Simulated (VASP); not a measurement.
# LuBRh3 (Pm-3m) in VASP: a series of runs

The runs below take LuBRh3 through single point, with r2SCAN.

Everything below comes from runs of VASP 6.6.1. Logs are shortened: lines on timing, memory, paths and dates and some standing lists are left out, and cuts for length are marked.

## 1. The cell of the first run

The structure is cubic, space group Pm-3m (No. 221). Conventional cell: a = 4.171 Å, b = 4.171 Å, c = 4.171 Å, α = 90.00°, β = 90.00°, γ = 90.00°. Within 3.9 Å of Lu (site symmetry m-3m) lie 12 Rh at 2.95 Å and 8 B at 3.61 Å. Within 2.8 Å of B (site symmetry m-3m) lie 6 Rh at 2.09 Å. Within 2.8 Å of Rh (site symmetry 4/mmm) lie 2 B at 2.09 Å.

## 2. Single point, r2SCAN

POSCAR reads:

```
LuBRh3
1.0
    4.1710429000      0.0000000000      0.0000000000
    0.0000000000      4.1710429000      0.0000000000
    0.0000000000      0.0000000000      4.1710429000
Lu B Rh
1 1 3
Direct
    0.0000000000      0.0000000000      0.0000000000
    0.5000000000      0.5000000000      0.5000000000
    0.0000000000      0.5000000000      0.5000000000
    0.5000000000      0.0000000000      0.5000000000
    0.5000000000      0.5000000000      0.0000000000
```

INCAR.step1 reads:

```
PREC = Accurate ; ENCUT = 520
ISMEAR = -1 ; SIGMA = 0.1
LREAL = F ; LASPH = T
NELM = 60 ; NBANDS = 44
GGA = PE ; ALGO = Normal
EDIFF = 1E-4 ; LWAVE = T
LCHARG = F
```

INCAR.step2 reads:

```
PREC = Accurate ; ENCUT = 520
EDIFF = 1E-6 ; ISMEAR = -1
SIGMA = 0.1 ; LREAL = F
LASPH = T ; NELM = 60
ALGO = Normal ; ISIF = 2
LWAVE = F ; LCHARG = F
METAGGA = R2SCAN ; LMIXTAU = T
NBANDS = 44 ; ISTART = 1
```

KPOINTS reads:

```
Automatic mesh
0
Gamma
  8 8 8
```

Potentials or basis: VASP PAW PBE potentials, release 64 (Lu, B, Rh_pv).

Command:

```bash
$ cat potpaw_PBE.64/Lu/POTCAR potpaw_PBE.64/B/POTCAR potpaw_PBE.64/Rh_pv/POTCAR > POTCAR
$ cp INCAR.step1 INCAR
$ mpirun -np 1 vasp_std > vasp.out
$ cp INCAR.step2 INCAR
$ mpirun -np 1 vasp_std > vasp.out
```

OUTCAR:

```text
PREC = Accurate
   ENCUT = 520
   EDIFF = 1E-6
   ISMEAR = -1
   LREAL = F
   LASPH = T
   NELM = 60
   ISIF = 2
   METAGGA = R2SCAN
   ISTART = 1

 ion  position               nearest neighbor table
   1  0.000  0.000  0.000-   3 2.95   4 2.95   5 2.95   3 2.95   4 2.95   3 2.95   5 2.95   3 2.95
                             4 2.95   5 2.95   4 2.95   5 2.95
   2  0.500  0.500  0.500-   3 2.09   4 2.09   5 2.09   5 2.09   4 2.09   3 2.09
   3  0.000  0.500  0.500-   2 2.09   2 2.09   4 2.95   5 2.95   1 2.95   5 2.95   1 2.95   4 2.95
                             1 2.95   1 2.95   4 2.95   5 2.95   5 2.95   4 2.95
   4  0.500  0.000  0.500-   2 2.09   2 2.09   3 2.95   5 2.95   1 2.95   5 2.95   1 2.95   3 2.95
                             5 2.95   5 2.95   1 2.95   3 2.95   1 2.95   3 2.95
   5  0.500  0.500  0.000-   2 2.09   2 2.09   3 2.95   4 2.95   1 2.95   3 2.95   4 2.95   1 2.95
                             4 2.95   4 2.95   1 2.95   3 2.95   3 2.95   1 2.95

  LATTYP: Found a simple cubic cell.
 ALAT       =     4.1710429000

  Lattice vectors:

 A1 = (   4.1710429000,   0.0000000000,   0.0000000000)
 A2 = (   0.0000000000,   4.1710429000,   0.0000000000)
 A3 = (   0.0000000000,   0.0000000000,   4.1710429000)

Analysis of symmetry for initial positions (statically):
=====================================================================
 Subroutine PRICEL returns:
 Original cell was already a primitive cell.

 Routine SETGRP: Setting up the symmetry group for a
 simple cubic supercell.

 Subroutine GETGRP returns: Found 48 space group operations
 (whereof 48 operations were pure point group operations)
 out of a pool of 48 trial point group operations.

The static configuration has the point symmetry O_h .

Analysis of symmetry for dynamics (positions and initial velocities):
=====================================================================
 Subroutine PRICEL returns:
 Original cell was already a primitive cell.

 Routine SETGRP: Setting up the symmetry group for a
 simple cubic supercell.

 Subroutine GETGRP returns: Found 48 space group operations
 (whereof 48 operations were pure point group operations)
 out of a pool of 48 trial point group operations.

The dynamic configuration has the point symmetry O_h .

 Subroutine INISYM returns: Found 48 space group operations
 (whereof 48 operations are pure point group operations),
 and found     1 'primitive' translations

----------------------------------------------------------------------------------------

                                     Primitive cell

  volume of cell :      72.5661

  direct lattice vectors                    reciprocal lattice vectors
     4.171042900  0.000000000  0.000000000     0.239748193  0.000000000  0.000000000
     0.000000000  4.171042900  0.000000000     0.000000000  0.239748193  0.000000000
     0.000000000  0.000000000  4.171042900     0.000000000  0.000000000  0.239748193

  length of vectors
     4.171042900  4.171042900  4.171042900     0.239748193  0.239748193  0.239748193

  position of ions in fractional coordinates (direct lattice)
     0.000000000  0.000000000  0.000000000
     0.500000000  0.500000000  0.500000000
     0.000000000  0.500000000  0.500000000
     0.500000000  0.000000000  0.500000000
     0.500000000  0.500000000  0.000000000

  ion indices of the primitive-cell ions
   primitive index   ion index
                 1           1
                 2           2
                 3           3
                 4           4
                 5           5

----------------------------------------------------------------------------------------

 KPOINTS: Automatic mesh

Automatic generation of k-mesh.
 Grid dimensions read from file:
 generate k-points for:    8    8    8

 Generating k-lattice:

  Cartesian coordinates                     Fractional coordinates (reciprocal lattice)
     0.029968524  0.000000000  0.000000000     0.125000000  0.000000000  0.000000000
     0.000000000  0.029968524  0.000000000     0.000000000  0.125000000  0.000000000
     0.000000000  0.000000000  0.029968524     0.000000000  0.000000000  0.125000000

  Length of vectors
     0.029968524  0.029968524  0.029968524

  Shift w.r.t. Gamma in fractional coordinates (k-lattice)
     0.000000000  0.000000000  0.000000000

 Subroutine IBZKPT returns following result:
 ===========================================

 Found     35 irreducible k-points:

 Following reciprocal coordinates:
            Coordinates               Weight
  0.000000  0.000000  0.000000      1.000000
  0.125000  0.000000  0.000000      6.000000
  0.250000  0.000000  0.000000      6.000000
  0.375000  0.000000  0.000000      6.000000
  0.500000  0.000000  0.000000      3.000000
  0.125000  0.125000  0.000000     12.000000
[... 16 lines left out ...]
  0.375000  0.375000  0.125000     24.000000
  0.500000  0.375000  0.125000     24.000000
 [... further k-points ...]
   k-points           NKPTS =     35   k-points in BZ     NKDIM =     35   number of bands    NBANDS=     44
   number of dos      NEDOS =    301   number of ions     NIONS =      5
   total plane-waves  NPLWV =  32768
   dimension x,y,z NGX =    32 NGY =   32 NGZ =   32
   dimension x,y,z NGXF=    64 NGYF=   64 NGZF=   64
   ions per type =               1   1   3
   NGX,Y,Z   is equivalent  to a cutoff of  12.75, 12.75, 12.75 a.u.
   NGXF,Y,Z  is equivalent  to a cutoff of  25.51, 25.51, 25.51 a.u.
 SYSTEM =  unknown system
   PREC   = accura    normal or accurate (medium, high low for compatibility)
   ISTART =      1    job   : 0-new  1-cont  2-samecut
   ICHARG =      0    charge: 1-file 2-atom 10-const
   ISPIN  =      1    spin polarized calculation?
   LNONCOLLINEAR =      F non collinear calculations
   LSORBIT =      F    spin-orbit coupling
   LASPH  =      T    aspherical Exc in radial PAW
   ENCUT  =  520.0 eV  38.22 Ry    6.18 a.u.   7.76  7.76  7.76*2*pi/ulx,y,z
   NELM   =     60;   NELMIN=  2; NELMDL=  0     # of ELM steps
   EDIFF  = 0.1E-05   stopping-criterion for ELM
   LREAL  =      F    real-space projection
   EDIFFG = 0.1E-04   stopping-criterion for IOM
   NSW    =      0    number of steps for IOM
   IBRION =     -1    ionic relax: 0-MD 1-quasi-New 2-CG
   NFREE  =      0    steps in history (QN), initial steepest desc. (CG)
   ISIF   =      2    stress and relaxation
   ISYM   =      2    0-nonsym 1-usesym 2-fastsym
   POTIM  = 0.5000    time-step for ionic-motion
   TEBEG  =    0.0;   TEEND  =   0.0 temperature during run
   PSTRESS=    0.0 pullay stress
   NELECT =      73.0000    total number of electrons
   NUPDOWN=      -1.0000    fix difference up-down
   EMIN   =  10.00;   EMAX   =-10.00  energy-range for DOS
   EFERMI =   0.00;   METHOD = LEGACY
   ISMEAR =    -1;   SIGMA  =   0.10  broadening in eV -4-tet -1-fermi 0-gaus
   EFERMI_NEDOS =   21; number of points for ismear=-14 and -15
   IALGO  =     38    algorithm
   IMIX   =      4    mixing-type and parameters
     AMIX     =   0.40;   BMIX     =  1.00
     AMIX_MAG =   1.60;   BMIX_MAG =  1.00
  volume/ion in A,a.u.               =      14.51        97.94
  Fermi-wavevector in a.u.,A,eV,Ry     =   1.640355  3.099821 36.610065  2.690764
  Thomas-Fermi vector in A             =   2.731007
   LORBIT       =      0    0 simple, 1 ext, 2 COOP (PROOUT), +10 PAW based schemes
   METAGGA = R2SCAN    functional components
   LHFCALC =     F    Hartree Fock is set to
   AEXX    =    0.0000 exact exchange contribution
   IVDW    =     0    specifies the selected vdW correction
   LEPSILON=     F    determine dielectric tensor
   LRPA    =     F    only Hartree local field effects (RPA)
 non-spin polarized calculation
  energy-cutoff  :      520.00
  volume of cell :       72.57
 maximum number of plane-waves:      1980
 NGX is ok and might be reduce to    32
   NGX = 15   NGY = 15   NGZ = 15

 number of electron      72.9999989 magnetization

 Free energy of the ion-electron system (eV)
  ---------------------------------------------------
  ext. energy  EPLUGINS =         0.00000000
  ---------------------------------------------------
  free energy    TOTEN  =      -122.13220544 eV

  energy without entropy =     -122.03316516  energy(sigma->0) =     -122.08268530

 E-fermi :   7.7946     XC(G=0): -14.0887

 val. band max:        7.7437590078   @ k =   0.5000   0.2500   0.2500
 cond. band min:       7.8040718035   @ k =   0.3750   0.3750   0.2500
 fundamental gap:      0.0603127957
 Fermi energy:         7.7945510629

 k-point     1 :       0.0000    0.0000    0.0000
  band No.  band energies     occupation
      1     -49.3038      2.00000
      2     -40.0876      2.00000
      3     -40.0876      2.00000
      4     -40.0876      2.00000
      5     -39.5792      2.00000
      6     -39.5792      2.00000
[... 36 lines left out ...]
     43      14.5009      0.00000
     44      14.5009      0.00000

 k-point     2 :       0.1250    0.0000    0.0000
  band No.  band energies     occupation
      1     -49.3038      2.00000
      2     -40.0857      2.00000
      3     -40.0857      2.00000
      4     -40.0839      2.00000
      5     -39.5828      2.00000
      6     -39.5799      2.00000
[... 36 lines left out ...]
     43      13.7419      0.00000
     44      14.4551      0.00000

 k-point     3 :       0.2500    0.0000    0.0000
  band No.  band energies     occupation
      1     -49.3038      2.00000
      2     -40.0813      2.00000
      3     -40.0813      2.00000
      4     -40.0750      2.00000
      5     -39.5919      2.00000
      6     -39.5826      2.00000
[... 36 lines left out ...]
     43      12.7804      0.00000
     44      14.3529      0.00000

 k-point     4 :       0.3750    0.0000    0.0000
  band No.  band energies     occupation
      1     -49.3039      2.00000
      2     -40.0767      2.00000
      3     -40.0767      2.00000
      4     -40.0657      2.00000
      5     -39.6013      2.00000
      6     -39.5864      2.00000
[... 882 lines left out ...]
     43      13.0746      0.00000
     44      13.3014      0.00000

 k-point    23 :       0.3750    0.3750    0.1250
  band No.  band energies     occupation
      1     -49.3033      2.00000
      2     -40.1754      2.00000
      3     -40.0412      2.00000
      4     -39.9749      2.00000
      5     -39.6665      2.00000
      6     -39.6203      2.00000
[... 36 lines left out ...]
     43      13.3368      0.00000
     44      13.6073      0.00000

 k-point    24 :       0.5000    0.3750    0.1250
  band No.  band energies     occupation
      1     -49.3032      2.00000
      2     -40.1819      2.00000
      3     -40.0393      2.00000
      4     -39.9661      2.00000
      5     -39.6731      2.00000
      6     -39.6245      2.00000
[... 36 lines left out ...]
     43      13.2176      0.00000
     44      13.6826      0.00000

 [... further k-points ...]

------------------------ aborting loop because EDIFF is reached ----------------------------------------

  FORCE on cell =-STRESS in cart. coord.  units (eV):
  Direction    XX          YY          ZZ          XY          YZ          ZX
  --------------------------------------------------------------------------------------
  -------------------------------------------------------------------------------------
  Total       -1.4771861     -1.4771861     -1.4771861      0.0000000      0.0000000     -0.0000000
  in kB      -32.6145834    -32.6145834    -32.6145834      0.0000000      0.0000000     -0.0000000
  external PRESSURE =     -32.6145834 kB  Pullay stress =       0.0000000 kB

 VOLUME and BASIS-vectors are now :
 -----------------------------------------------------------------------------
  energy-cutoff  :      520.00
  volume of cell :       72.57
      direct lattice vectors                 reciprocal lattice vectors
     4.171042900  0.000000000  0.000000000     0.239748193  0.000000000  0.000000000
     0.000000000  4.171042900  0.000000000     0.000000000  0.239748193  0.000000000
     0.000000000  0.000000000  4.171042900     0.000000000  0.000000000  0.239748193

 POSITION                                       TOTAL-FORCE (eV/Angst)
 -----------------------------------------------------------------------------------
      0.00000      0.00000      0.00000         0.000000      0.000000      0.000000
      2.08552      2.08552      2.08552         0.000000      0.000000      0.000000
      0.00000      2.08552      2.08552         0.000000      0.000000      0.000000
      2.08552      0.00000      2.08552         0.000000      0.000000      0.000000
      2.08552      2.08552      0.00000         0.000000      0.000000      0.000000
 -----------------------------------------------------------------------------------
    total drift:                                0.000000     -0.000000     -0.000000

  FREE ENERGIE OF THE ION-ELECTRON SYSTEM (eV)
  ---------------------------------------------------
  free  energy   TOTEN  =      -122.1322054363 eV

  energy  without entropy=     -122.0331651597  energy(sigma->0) =     -122.08268530
```

Wall time 3 min (1 thread of Intel Xeon Platinum 8488C (Sapphire Rapids), shared host); peak memory 0.26 GiB.

Results:

| Property | Result |
| --- | --- |
| Free energy | -122.1322 eV |
| Pressure | -3.3 GPa |
| Band gap on the k mesh | zero (an odd number of electrons rules out a gap without spin polarisation) |

Caveat: the cell stands under tension; the PAW data sets were made with another functional, which shifts forces and pressure a little; spin-orbit coupling is left out, which moves the levels of the heavy elements.

(Continued in part 2 of 2.)

The gap in the log of VASP goes by the Fermi energy; the results here count the filled bands.